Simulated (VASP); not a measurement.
# KZn in VASP: notebook

KZn is run at these levels: PBE; tasks: single point, relaxation of cell and atoms.

All numbers are computed with VASP 6.6.1; they aren't measurements. Logs are shortened: lines on timing, memory, paths and dates and some standing lists are left out, and cuts for length are marked.

**1. The cell of the first run**

The structure is tetragonal, space group P4/mmm (No. 123). Conventional cell: a = 4.043 Å, b = 4.043 Å, c = 4.529 Å, α = 90.00°, β = 90.00°, γ = 90.00°. Within 4.8 Å of Zn (site symmetry 4/mmm) lie 8 K at 3.65 Å and 6 Zn at 4.04 to 4.53 Å. K (site symmetry 4/mmm) has 8 Zn at 3.65 Å and 6 K at 4.04 to 4.53 Å within 4.8 Å.

**2. Single point, PBE**

INCAR

```
SYSTEM = KZn
PREC = Accurate
ENCUT = 520
EDIFF = 1E-7
ISMEAR = 0
SIGMA = 0.1
LREAL = .False.
LASPH = .True.
NELM = 100
ALGO = Normal
ISIF = 2
LWAVE = .False.
LCHARG = .False.
GGA = PE
NBANDS = 18
```

KPOINTS

```
regular mesh
0
Gamma
  10 10 10
  0 0 0
```

POSCAR

```
KZn
1.0
    2.8588993841     -2.8588552567      0.0000000000
    2.8588993841      2.8588552567      0.0000000000
    0.0000000000      0.0000000000      4.5289339522
Zn K
1 1
Direct
    0.5000000000      0.5000000000      0.5000000000
    0.0000000000      0.0000000000      0.0000000000
```

Potentials or basis: VASP PAW PBE potentials, release 64 (Zn, K_sv).

Started as:

```sh
$ cat potpaw_PBE.64/Zn/POTCAR potpaw_PBE.64/K_sv/POTCAR > POTCAR
$ mpirun -np 1 vasp_std > vasp.out
```

OUTCAR:

```text
SYSTEM = KZn
   PREC = Accurate
   ENCUT = 520
   EDIFF = 1E-7
   ISMEAR = 0
   LREAL = .False.
   LASPH = .True.
   NELM = 100
   ISIF = 2
   GGA = PE

 ion  position               nearest neighbor table
   1  0.500  0.500  0.500-
   2  0.000  0.000  0.000-

  LATTYP: Found a base centered orthorhombic cell.
 ALAT       =     5.7177105134
 B/A-ratio  =     1.0000154353
 C/A-ratio  =     0.7920887113

  Lattice vectors:

 A1 = (  -2.8588993841,  -2.8588552567,   0.0000000000)
 A2 = (   2.8588993841,  -2.8588552567,   0.0000000000)
 A3 = (   0.0000000000,   0.0000000000,   4.5289339522)

Analysis of symmetry for initial positions (statically):
=====================================================================
 Subroutine PRICEL returns:
 Original cell was already a primitive cell.

 Routine SETGRP: Setting up the symmetry group for a
 base centered orthorhombic supercell.

 Subroutine GETGRP returns: Found  8 space group operations
 (whereof  8 operations were pure point group operations)
 out of a pool of  8 trial point group operations.

The static configuration has the point symmetry D_2h.

Analysis of symmetry for dynamics (positions and initial velocities):
=====================================================================
 Subroutine PRICEL returns:
 Original cell was already a primitive cell.

 Routine SETGRP: Setting up the symmetry group for a
 base centered orthorhombic supercell.

 Subroutine GETGRP returns: Found  8 space group operations
 (whereof  8 operations were pure point group operations)
 out of a pool of  8 trial point group operations.

The dynamic configuration has the point symmetry D_2h.

 Subroutine INISYM returns: Found  8 space group operations
 (whereof  8 operations are pure point group operations),
 and found     1 'primitive' translations

----------------------------------------------------------------------------------------

                                     Primitive cell

  volume of cell :      74.0316

  direct lattice vectors                    reciprocal lattice vectors
     2.858899384 -2.858855257  0.000000000     0.174892479 -0.174895178  0.000000000
     2.858899384  2.858855257  0.000000000     0.174892479  0.174895178  0.000000000
     0.000000000  0.000000000  4.528933952     0.000000000  0.000000000  0.220802513

  length of vectors
     4.043063080  4.043063080  4.528933952     0.247337224  0.247337224  0.220802513

  position of ions in fractional coordinates (direct lattice)
     0.500000000  0.500000000  0.500000000
[... 77 lines left out ...]
   NELM   =    100;   NELMIN=  2; NELMDL= -5     # of ELM steps
   EDIFF  = 0.1E-06   stopping-criterion for ELM
   LREAL  =      F    real-space projection
   EDIFFG = 0.1E-05   stopping-criterion for IOM
   NSW    =      0    number of steps for IOM
   IBRION =     -1    ionic relax: 0-MD 1-quasi-New 2-CG
   NFREE  =      0    steps in history (QN), initial steepest desc. (CG)
   ISIF   =      2    stress and relaxation
   ISYM   =      2    0-nonsym 1-usesym 2-fastsym
   POTIM  = 0.5000    time-step for ionic-motion
   TEBEG  =    0.0;   TEEND  =   0.0 temperature during run
   PSTRESS=    0.0 pullay stress
   NELECT =      21.0000    total number of electrons
   NUPDOWN=      -1.0000    fix difference up-down
   EMIN   =  10.00;   EMAX   =-10.00  energy-range for DOS
   EFERMI =   0.00;   METHOD = LEGACY
   ISMEAR =     0;   SIGMA  =   0.10  broadening in eV -4-tet -1-fermi 0-gaus
   EFERMI_NEDOS =   21; number of points for ismear=-14 and -15
   IALGO  =     38    algorithm
   IMIX   =      4    mixing-type and parameters
     AMIX     =   0.40;   BMIX     =  1.00
     AMIX_MAG =   1.60;   BMIX_MAG =  1.00
  volume/ion in A,a.u.               =      37.02       249.79
  Fermi-wavevector in a.u.,A,eV,Ry     =   1.075661  2.032705 15.742587  1.157047
  Thomas-Fermi vector in A             =   2.211524
   LORBIT       =      0    0 simple, 1 ext, 2 COOP (PROOUT), +10 PAW based schemes
   GGA     = PE    functional components
   LHFCALC =     F    Hartree Fock is set to
   AEXX    =    0.0000 exact exchange contribution
   IVDW    =     0    specifies the selected vdW correction
   LEPSILON=     F    determine dielectric tensor
   LRPA    =     F    only Hartree local field effects (RPA)
 non-spin polarized calculation
 Gauss-broadening in eV      SIGMA  =   0.10
  energy-cutoff  :      520.00
  volume of cell :       74.03
 maximum number of plane-waves:      2018
   NGX = 15   NGY = 15   NGZ = 17

 number of electron      21.0000020 magnetization

 Free energy of the ion-electron system (eV)
  ---------------------------------------------------
  ext. energy  EPLUGINS =         0.00000000
  ---------------------------------------------------
  free energy    TOTEN  =        -1.74538651 eV

  energy without entropy =       -1.73819034  energy(sigma->0) =       -1.74178842

 E-fermi :   0.6609     XC(G=0):  -7.5354

 val. band max:        0.6561997930   @ k =  -0.4000   0.1000   0.4000
 cond. band min:       0.6940056265   @ k =   0.5000   0.2000   0.5000
 fundamental gap:      0.0378058335
 Fermi energy:         0.6608770642

 k-point     1 :       0.0000    0.0000    0.0000
  band No.  band energies     occupation
      1     -30.8339      2.00000
      2     -14.2987      2.00000
      3     -14.2768      2.00000
      4     -14.2768      2.00000
      5      -6.6602      2.00000
      6      -6.6571      2.00000
[... 481 lines left out ...]
      5      -6.6351      2.00000
      6      -6.6329      2.00000
[... 10 lines left out ...]
     17       7.3083      0.00000
     18       7.4089      0.00000

 [... further k-points ...]

------------------------ aborting loop because EDIFF is reached ----------------------------------------

  FORCE on cell =-STRESS in cart. coord.  units (eV):
  Direction    XX          YY          ZZ          XY          YZ          ZX
  --------------------------------------------------------------------------------------
  -------------------------------------------------------------------------------------
  Total       -0.0147202     -0.0146049     -0.0113597     -0.0000000      0.0000000      0.0000000
  in kB       -0.3185715     -0.3160756     -0.2458438     -0.0000000      0.0000000      0.0000000
  external PRESSURE =      -0.2934970 kB  Pullay stress =       0.0000000 kB

 VOLUME and BASIS-vectors are now :
 -----------------------------------------------------------------------------
  energy-cutoff  :      520.00
  volume of cell :       74.03
      direct lattice vectors                 reciprocal lattice vectors
     2.858899384 -2.858855257  0.000000000     0.174892479 -0.174895178  0.000000000
     2.858899384  2.858855257  0.000000000     0.174892479  0.174895178  0.000000000
     0.000000000  0.000000000  4.528933952     0.000000000  0.000000000  0.220802513

 POSITION                                       TOTAL-FORCE (eV/Angst)
 -----------------------------------------------------------------------------------
      2.85890      0.00000      2.26447         0.000000     -0.000000      0.000000
      0.00000      0.00000      0.00000        -0.000000      0.000000      0.000000
 -----------------------------------------------------------------------------------
    total drift:                                0.000000      0.000000      0.000000

  FREE ENERGIE OF THE ION-ELECTRON SYSTEM (eV)
  ---------------------------------------------------
  free  energy   TOTEN  =        -1.7453865102 eV

  energy  without entropy=       -1.7381903397  energy(sigma->0) =       -1.74178842
```

Run time: 84 s. Hardware: 1 thread of Intel Xeon 6975P-C (Granite Rapids), shared host; peak memory 0.35 GiB.

Results:

- Free energy: -1.7454 eV
- Pressure: 0.0 GPa
- Band gap on the k mesh: zero (an odd number of electrons rules out a gap without spin polarisation)

**3. Relaxation of cell and atoms, PBE**

This run uses another cell than the first one, of 36.12 Å³/atom.

INCAR

```
SYSTEM = KZn
ALGO     = Normal         ! electronic algorithm
EDIFF    = 1E-6           ! SCF threshold, eV
EDIFFG   = -0.01          ! ionic threshold
ENCUT    = 600            ! plane-wave cutoff, eV
GGA      = PE             ! functional
IBRION   = 2              ! ionic algorithm
ISIF     = 3              ! what is computed and relaxed
ISMEAR   = 0              ! smearing method
LASPH    = .True.         ! aspherical terms in the spheres
LCHARG   = .False.        ! write CHGCAR
LREAL    = .False.        ! projectors in reciprocal space
LWAVE    = .False.        ! write WAVECAR
NELM     = 100            ! most SCF steps
NSW      = 80             ! ionic steps
PREC     = Accurate       ! precision mode
SIGMA    = 0.1            ! smearing width, eV
```

KPOINTS

```
k-points
0
Gamma
  10 10 10
  0 0 0
```

POSCAR

```
KZn
1.0
    2.8796296244     -2.8797645989      0.0000000000
    2.8796296244      2.8797645989      0.0000000000
    0.0000000000      0.0000000000      4.3562137755
Zn K
1 1
Direct
    0.5000000000      0.5000000000      0.5000000000
    0.0000000000      0.0000000000      0.0000000000
```

Potentials or basis: VASP PAW PBE potentials, release 64 (Zn, K_sv).

Started as:

```sh
$ cat potpaw_PBE.64/Zn/POTCAR potpaw_PBE.64/K_sv/POTCAR > POTCAR
$ mpirun -np 1 vasp_std > vasp.out
```

OUTCAR:

```text
SYSTEM = KZn
   EDIFF = 1E-6
   EDIFFG = -0.01
   ENCUT = 600
   GGA = PE
   IBRION = 2
   ISIF = 3
   ISMEAR = 0
   LASPH = .True.
   LREAL = .False.
   NELM = 100
   NSW = 80
   PREC = Accurate

 ion  position               nearest neighbor table
   1  0.500  0.500  0.500-
   2  0.000  0.000  0.000-

  LATTYP: Found a base centered orthorhombic cell.
 ALAT       =     5.7592592488
 B/A-ratio  =     1.0000468722
 C/A-ratio  =     0.7563843868

  Lattice vectors:

 A1 = (   2.8796296244,  -2.8797645989,   0.0000000000)
 A2 = (   2.8796296244,   2.8797645989,   0.0000000000)
 A3 = (   0.0000000000,   0.0000000000,   4.3562137755)

Analysis of symmetry for initial positions (statically):
=====================================================================
 Subroutine PRICEL returns:
 Original cell was already a primitive cell.

 Routine SETGRP: Setting up the symmetry group for a
 base centered orthorhombic supercell.

 Subroutine GETGRP returns: Found  8 space group operations
 (whereof  8 operations were pure point group operations)
 out of a pool of  8 trial point group operations.

The static configuration has the point symmetry D_2h.

Analysis of symmetry for dynamics (positions and initial velocities):
=====================================================================
[... 447 lines left out ...]

 number of electron      20.9999999 magnetization

 Free energy of the ion-electron system (eV)
  ---------------------------------------------------
  ext. energy  EPLUGINS =         0.00000000
  ---------------------------------------------------
  free energy    TOTEN  =        -1.74520570 eV

  energy without entropy =       -1.73801039  energy(sigma->0) =       -1.74160804

 E-fermi :   0.6596     XC(G=0):  -7.5337

 val. band max:        0.6547418404   @ k =  -0.4000   0.1000   0.4000
 cond. band min:       0.6924595015   @ k =   0.5000   0.2000   0.5000
 fundamental gap:      0.0377176611
 Fermi energy:         0.6595713651

 k-point     1 :       0.0000    0.0000    0.0000
  band No.  band energies     occupation
      1     -30.8357      2.00000
      2     -14.3007      2.00000
      3     -14.2791      2.00000
      4     -14.2791      2.00000
      5      -6.6623      2.00000
      6      -6.6593      2.00000
      7      -6.6145      2.00000
      8      -6.6145      2.00000
      9      -6.5953      2.00000
     10      -4.5053      2.00000
     11       3.1202      0.00000
     12       3.2478      0.00000
     13       3.8854      0.00000
     14       4.6188      0.00000
[... 377 lines left out ...]
      1     -30.8204      2.00000
      2     -14.4161      2.00000
      3     -14.3697      2.00000
      4     -14.2729      2.00000
      5      -6.6372      2.00000
      6      -6.6351      2.00000
      7      -6.6316      2.00000
      8      -6.6291      2.00000
      9      -6.5843      2.00000
     10      -2.7402      2.00000
     11       0.5271      1.93896
     12       1.8065      0.00000
     13       3.7405      0.00000
     14       4.4370      0.00000

 [... further k-points ...]

------------------------ aborting loop because EDIFF is reached ----------------------------------------

  FORCE on cell =-STRESS in cart. coord.  units (eV):
  Direction    XX          YY          ZZ          XY          YZ          ZX
  --------------------------------------------------------------------------------------
  -------------------------------------------------------------------------------------
  Total       -0.0108843     -0.0103355     -0.0057266     -0.0000000      0.0000000      0.0000000
  in kB       -0.2354456     -0.2235743     -0.1238754     -0.0000000      0.0000000      0.0000000
  external PRESSURE =      -0.1942984 kB  Pullay stress =       0.0000000 kB
[... 17 lines left out ...]
  FREE ENERGIE OF THE ION-ELECTRON SYSTEM (eV)
  ---------------------------------------------------
  free  energy   TOTEN  =        -1.7452056993 eV

  energy  without entropy=       -1.7380103877  energy(sigma->0) =       -1.74160804

 reached required accuracy - stopping structural energy minimisation
```

Run time: 5.5 min. Hardware: 1 thread of Intel Xeon 6975P-C (Granite Rapids), shared host; peak memory 0.43 GiB.

What came out:

* Free energy: -1.7452 eV
* Relaxed volume: 37.03 Å³/atom
* Relaxed cell: a = 4.043 Å, b = 4.043 Å, c = 4.530 Å, α = 90.00°, β = 90.00°, γ = 90.00°
* Space group after relaxing (to 0.1 Å): P4/mmm (No. 123)
* Energy gained by relaxing: 1.4 meV/atom
* Ionic steps: 9
* Pressure after relaxing: 0.0 GPa
* Band gap on the k mesh: zero (an odd number of electrons rules out a gap without spin polarisation)

The path:
```tsv
step	energy change (eV)	largest force (eV/Å)	pressure (GPa)	volume (Å³)
1	0.0000	0.0000	0.25	72.25
2	-0.0009	0.0000	0.17	72.85
3	-0.0017	0.0000	-0.01	74.19
4	-0.0017	0.0000	-0.03	74.24
5	-0.0018	0.0000	0.00	74.23
6	-0.0021	0.0000	0.05	74.21
7	-0.0026	0.0000	-0.04	74.14
8	-0.0026	0.0000	-0.06	73.97
9	-0.0028	0.0000	-0.02	74.07
```

Final structure:
```
Zn K
1.0
     2.85923   -2.85900    0.00000
     2.85923    2.85900    0.00000
     0.00000    0.00000    4.53030
Zn K
1 1
Direct
  0.50000 0.50000 0.50000
  0.00000 0.00000 0.00000
```

The gap in the log of VASP goes by the Fermi energy; the results here count the filled bands.